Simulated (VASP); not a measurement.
# Nb6PtAu (Pm-3) in VASP: single point with PBEsol

Aim: the single point of Nb6PtAu with PBEsol.

Program: VASP 6.6.1. These are calculated values, not measurements. Logs are shortened: lines on timing, memory, paths and dates and some standing lists are left out, and cuts for length are marked.

## Step 1: The cell of the first run

It takes space group Pm-3 (No. 200, cubic). Conventional cell: a = 5.217 Å, b = 5.217 Å, c = 5.217 Å, α = 90.00°, β = 90.00°, γ = 90.00°. Within 3.4 Å of Nb (site symmetry mm2) lie 10 Nb at 2.57 to 3.19 Å and 2 Pt at 2.91 Å and 2 Au at 2.93 Å. Within 3.8 Å of Pt (site symmetry m-3) lie 12 Nb at 2.91 Å. Within 3.9 Å of Au (site symmetry m-3) lie 12 Nb at 2.93 Å.

## Step 2: Single point, PBEsol

INCAR

```
SYSTEM = Nb6PtAu
PREC = Accurate
ENCUT = 500
EDIFF = 1E-6
ISMEAR = 1
SIGMA = 0.1
LREAL = .FALSE.
LASPH = .TRUE.
NELM = 120
ALGO = Normal
ISIF = 2
LWAVE = .FALSE.
LCHARG = .FALSE.
GGA = PS
NBANDS = 60
GGA_COMPAT = .FALSE.
```

KPOINTS

```
regular mesh
0
G
  4 4 4
  0 0 0
```

POSCAR

```
Nb6PtAu
1.0
    5.2171343300      0.0000000000      0.0000000000
    0.0000000000      5.2171343300      0.0000000000
    0.0000000000      0.0000000000      5.2171343300
Nb Pt Au
6 1 1
Direct
    0.0000000000      0.5000000000      0.7539434400
    0.0000000000      0.5000000000      0.2460565600
    0.2460565600      0.0000000000      0.5000000000
    0.5000000000      0.2460565600      0.0000000000
    0.5000000000      0.7539434400      0.0000000000
    0.7539434400      0.0000000000      0.5000000000
    0.0000000000      0.0000000000      0.0000000000
    0.5000000000      0.5000000000      0.5000000000
```

Potentials or basis: VASP PAW PBE potentials, release 64 (Nb_sv, Pt, Au).

Started as:

```console
> cat potpaw_PBE.64/Nb_sv/POTCAR potpaw_PBE.64/Pt/POTCAR potpaw_PBE.64/Au/POTCAR > POTCAR
> mpirun -np 1 vasp_std > vasp.out
```

OUTCAR:

```text
SYSTEM = Nb6PtAu
   PREC = Accurate
   ENCUT = 500
   EDIFF = 1E-6
   ISMEAR = 1
   LREAL = .FALSE.
   LASPH = .TRUE.
   NELM = 120
   ISIF = 2
   GGA = PS

 ion  position               nearest neighbor table
   1  0.000  0.500  0.754-   2 2.57   2 2.65   7 2.91   7 2.91   8 2.93   8 2.93
   2  0.000  0.500  0.246-   1 2.57   1 2.65   7 2.91   7 2.91   8 2.93   8 2.93
   3  0.246  0.000  0.500-   6 2.57   6 2.65   7 2.91   7 2.91   8 2.93   8 2.93
   4  0.500  0.246  0.000-   5 2.57   5 2.65   7 2.91   7 2.91   8 2.93   8 2.93
   5  0.500  0.754  0.000-   4 2.57   4 2.65   7 2.91   7 2.91   8 2.93   8 2.93
   6  0.754  0.000  0.500-   3 2.57   3 2.65   7 2.91   7 2.91   8 2.93   8 2.93
   7  0.000  0.000  0.000-   1 2.91   2 2.91   3 2.91   4 2.91   5 2.91   6 2.91   3 2.91   6 2.91
                             1 2.91   2 2.91   4 2.91   5 2.91
   8  0.500  0.500  0.500-   1 2.93   2 2.93   3 2.93   4 2.93   5 2.93   6 2.93   4 2.93   5 2.93
                             3 2.93   6 2.93   1 2.93   2 2.93

  LATTYP: Found a simple cubic cell.
 ALAT       =     5.2171343300

  Lattice vectors:

 A1 = (   5.2171343300,   0.0000000000,   0.0000000000)
 A2 = (   0.0000000000,   5.2171343300,   0.0000000000)
 A3 = (   0.0000000000,   0.0000000000,   5.2171343300)

Analysis of symmetry for initial positions (statically):
=====================================================================
 Subroutine PRICEL returns:
 Original cell was already a primitive cell.

 Routine SETGRP: Setting up the symmetry group for a
 simple cubic supercell.

 Subroutine GETGRP returns: Found 24 space group operations
 (whereof 24 operations were pure point group operations)
 out of a pool of 48 trial point group operations.

The static configuration has the point symmetry T_h .

Analysis of symmetry for dynamics (positions and initial velocities):
=====================================================================
 Subroutine PRICEL returns:
 Original cell was already a primitive cell.

 Routine SETGRP: Setting up the symmetry group for a
 simple cubic supercell.

 Subroutine GETGRP returns: Found 24 space group operations
 (whereof 24 operations were pure point group operations)
 out of a pool of 48 trial point group operations.

The dynamic configuration has the point symmetry T_h .

 Subroutine INISYM returns: Found 24 space group operations
 (whereof 24 operations are pure point group operations),
 and found     1 'primitive' translations

----------------------------------------------------------------------------------------

                                     Primitive cell

  volume of cell :     142.0025

  direct lattice vectors                    reciprocal lattice vectors
     5.217134330  0.000000000  0.000000000     0.191676107  0.000000000  0.000000000
     0.000000000  5.217134330  0.000000000     0.000000000  0.191676107  0.000000000
     0.000000000  0.000000000  5.217134330     0.000000000  0.000000000  0.191676107

  length of vectors
     5.217134330  5.217134330  5.217134330     0.191676107  0.191676107  0.191676107

  position of ions in fractional coordinates (direct lattice)
     0.000000000  0.500000000  0.753943440
     0.000000000  0.500000000  0.246056560
     0.246056560  0.000000000  0.500000000
     0.500000000  0.246056560  0.000000000
     0.500000000  0.753943440  0.000000000
     0.753943440  0.000000000  0.500000000
     0.000000000  0.000000000  0.000000000
     0.500000000  0.500000000  0.500000000

  ion indices of the primitive-cell ions
   primitive index   ion index
                 1           1
                 2           2
                 3           3
                 4           4
                 5           5
                 6           6
                 7           7
                 8           8

----------------------------------------------------------------------------------------

 KPOINTS: regular mesh

Automatic generation of k-mesh.
 Grid dimensions read from file:
 generate k-points for:    4    4    4

 Generating k-lattice:

  Cartesian coordinates                     Fractional coordinates (reciprocal lattice)
     0.047919027  0.000000000  0.000000000     0.250000000  0.000000000  0.000000000
     0.000000000  0.047919027  0.000000000     0.000000000  0.250000000  0.000000000
     0.000000000  0.000000000  0.047919027     0.000000000  0.000000000  0.250000000

  Length of vectors
     0.047919027  0.047919027  0.047919027

  Shift w.r.t. Gamma in fractional coordinates (k-lattice)
     0.000000000  0.000000000  0.000000000

 Subroutine IBZKPT returns following result:
 ===========================================

 Found     11 irreducible k-points:

 Following reciprocal coordinates:
            Coordinates               Weight
  0.000000  0.000000  0.000000      1.000000
  0.250000  0.000000  0.000000      6.000000
  0.500000  0.000000  0.000000      3.000000
  0.250000  0.250000  0.000000     12.000000
  0.500000  0.250000  0.000000      6.000000
 -0.250000  0.500000  0.000000      6.000000
  0.500000  0.500000  0.000000      3.000000
  0.250000  0.250000  0.250000      8.000000
  0.500000  0.250000  0.250000     12.000000
  0.500000  0.500000  0.250000      6.000000
  0.500000  0.500000  0.500000      1.000000
   k-points           NKPTS =     11   k-points in BZ     NKDIM =     11   number of bands    NBANDS=     60
   number of dos      NEDOS =    301   number of ions     NIONS =      8
   total plane-waves  NPLWV =  64000
   dimension x,y,z NGX =    40 NGY =   40 NGZ =   40
   dimension x,y,z NGXF=    80 NGYF=   80 NGZF=   80
   ions per type =               6   1   1
   NGX,Y,Z   is equivalent  to a cutoff of  12.75, 12.75, 12.75 a.u.
   NGXF,Y,Z  is equivalent  to a cutoff of  25.49, 25.49, 25.49 a.u.
 SYSTEM =  Nb6PtAu
   PREC   = accura    normal or accurate (medium, high low for compatibility)
   ISTART =      0    job   : 0-new  1-cont  2-samecut
   ICHARG =      2    charge: 1-file 2-atom 10-const
   ISPIN  =      1    spin polarized calculation?
   LNONCOLLINEAR =      F non collinear calculations
   LSORBIT =      F    spin-orbit coupling
   LASPH  =      T    aspherical Exc in radial PAW
   ENCUT  =  500.0 eV  36.75 Ry    6.06 a.u.   9.51  9.51  9.51*2*pi/ulx,y,z
   NELM   =    120;   NELMIN=  2; NELMDL= -5     # of ELM steps
   EDIFF  = 0.1E-05   stopping-criterion for ELM
   LREAL  =      F    real-space projection
[... 7 lines left out ...]
   TEBEG  =    0.0;   TEEND  =   0.0 temperature during run
   PSTRESS=    0.0 pullay stress
   NELECT =      99.0000    total number of electrons
   NUPDOWN=      -1.0000    fix difference up-down
   EMIN   =  10.00;   EMAX   =-10.00  energy-range for DOS
   EFERMI =   0.00;   METHOD = LEGACY
   ISMEAR =     1;   SIGMA  =   0.10  broadening in eV -4-tet -1-fermi 0-gaus
   EFERMI_NEDOS =   21; number of points for ismear=-14 and -15
   IALGO  =     38    algorithm
   IMIX   =      4    mixing-type and parameters
     AMIX     =   0.40;   BMIX     =  1.00
     AMIX_MAG =   1.60;   BMIX_MAG =  1.00
  volume/ion in A,a.u.               =      17.75       119.79
  Fermi-wavevector in a.u.,A,eV,Ry     =   1.451625  2.743174 28.670416  2.107216
  Thomas-Fermi vector in A             =   2.569101
   LORBIT       =      0    0 simple, 1 ext, 2 COOP (PROOUT), +10 PAW based schemes
   GGA     = PS    functional components
   LHFCALC =     F    Hartree Fock is set to
   AEXX    =    0.0000 exact exchange contribution
   IVDW    =     0    specifies the selected vdW correction
   LEPSILON=     F    determine dielectric tensor
   LRPA    =     F    only Hartree local field effects (RPA)
 non-spin polarized calculation
 Methfessel and Paxton  Order N= 1 SIGMA  =   0.10
  energy-cutoff  :      500.00
  volume of cell :      142.00
 maximum number of plane-waves:      3695
 NGX is ok and might be reduce to    40
   NGX = 19   NGY = 19   NGZ = 19

 number of electron      99.0000006 magnetization

 Free energy of the ion-electron system (eV)
  ---------------------------------------------------
  ext. energy  EPLUGINS =         0.00000000
  ---------------------------------------------------
  free energy    TOTEN  =       -78.82844343 eV

  energy without entropy =      -78.82810437  energy(sigma->0) =      -78.82833041

 E-fermi :  11.1039     XC(G=0): -12.7051

 val. band max:       11.0971025011   @ k =   0.2500   0.2500   0.0000
 cond. band min:      11.1342582835   @ k =  -0.2500   0.5000   0.0000
 fundamental gap:      0.0371557824
 Fermi energy:        11.1039448077

 k-point     1 :       0.0000    0.0000    0.0000
  band No.  band energies     occupation
      1     -43.8003      2.00000
      2     -43.7156      2.00000
      3     -43.7156      2.00000
      4     -43.4609      2.00000
      5     -43.4609      2.00000
      6     -43.4609      2.00000
[... 52 lines left out ...]
     59      14.3831      0.00000
     60      15.0322      0.00000

 k-point     2 :       0.2500    0.0000    0.0000
  band No.  band energies     occupation
      1     -43.7814      2.00000
      2     -43.7248      2.00000
      3     -43.6870      2.00000
      4     -43.5011      2.00000
      5     -43.4609      2.00000
      6     -43.4609      2.00000
[... 52 lines left out ...]
     59      13.9679      0.00000
     60      14.7849      0.00000

 k-point     3 :       0.5000    0.0000    0.0000
  band No.  band energies     occupation
      1     -43.7502      2.00000
      2     -43.7484      2.00000
      3     -43.6209      2.00000
      4     -43.5770      2.00000
      5     -43.4610      2.00000
      6     -43.4609      2.00000
[... 493 lines left out ...]
     59      13.0488     -0.00000
     60      13.8514      0.00000

 k-point    11 :       0.5000    0.5000    0.5000
  band No.  band energies     occupation
      1     -43.6273      2.00000
      2     -43.6273      2.00000
      3     -43.6273      2.00000
      4     -43.5818      2.00000
      5     -43.5818      2.00000
      6     -43.5818      2.00000
[... 52 lines left out ...]
     59      13.6561      0.00000
     60      13.6689      0.00000

------------------------ aborting loop because EDIFF is reached ----------------------------------------

  FORCE on cell =-STRESS in cart. coord.  units (eV):
  Direction    XX          YY          ZZ          XY          YZ          ZX
  --------------------------------------------------------------------------------------
  -------------------------------------------------------------------------------------
  Total       -7.0697900     -7.0697900     -7.0697900      0.0000000      0.0000000      0.0000000
  in kB      -79.7665918    -79.7665918    -79.7665918      0.0000000      0.0000000      0.0000000
  external PRESSURE =     -79.7665918 kB  Pullay stress =       0.0000000 kB

 VOLUME and BASIS-vectors are now :
 -----------------------------------------------------------------------------
  energy-cutoff  :      500.00
  volume of cell :      142.00
      direct lattice vectors                 reciprocal lattice vectors
     5.217134330  0.000000000  0.000000000     0.191676107  0.000000000  0.000000000
     0.000000000  5.217134330  0.000000000     0.000000000  0.191676107  0.000000000
     0.000000000  0.000000000  5.217134330     0.000000000  0.000000000  0.191676107

 POSITION                                       TOTAL-FORCE (eV/Angst)
 -----------------------------------------------------------------------------------
      0.00000      2.60857      3.93342        -0.000000      0.000000     -0.035052
      0.00000      2.60857      1.28371         0.000000      0.000000      0.035052
      1.28371      0.00000      2.60857         0.035052      0.000000      0.000000
      2.60857      1.28371      0.00000        -0.000000      0.035052      0.000000
      2.60857      3.93342      0.00000         0.000000     -0.035052      0.000000
      3.93342      0.00000      2.60857        -0.035052      0.000000      0.000000
      0.00000      0.00000      0.00000         0.000000      0.000000      0.000000
      2.60857      2.60857      2.60857         0.000000      0.000000      0.000000
 -----------------------------------------------------------------------------------
    total drift:                                0.000000     -0.000000      0.000000

  FREE ENERGIE OF THE ION-ELECTRON SYSTEM (eV)
  ---------------------------------------------------
  free  energy   TOTEN  =       -78.8284434320 eV

  energy  without entropy=      -78.8281043678  energy(sigma->0) =      -78.82833041
```

Run time: 2 min. Hardware: 1 thread of Intel Xeon Platinum 8259CL at 2.50GHz (Skylake/Cascade Lake), shared host; peak memory 0.28 GiB.

What came out:

```yaml
Free_energy: -78.8284 eV
Pressure: -8.0 GPa
Largest_force: 0.035 eV/Å
Band_gap_on_the_k_mesh: zero (an odd number of electrons rules out a gap without spin polarisation)
```

Forces on the atoms (eV/Å):
```
Nb   0.000  0.000 -0.035
Nb   0.000  0.000  0.035
Nb   0.035  0.000  0.000
Nb   0.000  0.035  0.000
Nb   0.000 -0.035  0.000
Nb  -0.035  0.000  0.000
Pt   0.000  0.000  0.000
Au   0.000  0.000  0.000
```

Levels at points of the mesh, in eV from the Fermi level:
```csv
k point,band 46,band 47,band 48,band 49,band 50,band 51,band 52,band 53
"(0.00, 0.00, 0.00)",-1.68,-1.11,-1.11,-1.11,0.15,0.15,0.39,0.39
"(0.50, 0.00, 0.00)",-0.56,-0.51,-0.47,-0.45,-0.39,-0.18,0.11,0.28
"(0.50, 0.50, 0.00)",-1.09,-1.07,-0.22,-0.19,0.04,0.82,0.91,1.01
"(0.50, 0.50, 0.50)",-1.05,-1.05,-1.05,0.60,0.60,0.60,0.92,0.92
```

Caveat: the cell stands under tension; the PAW data sets were made with another functional, which shifts forces and pressure a little; spin-orbit coupling is left out, which moves the levels of the heavy elements.

The gap in the log of VASP goes by the Fermi energy; the results here count the filled bands.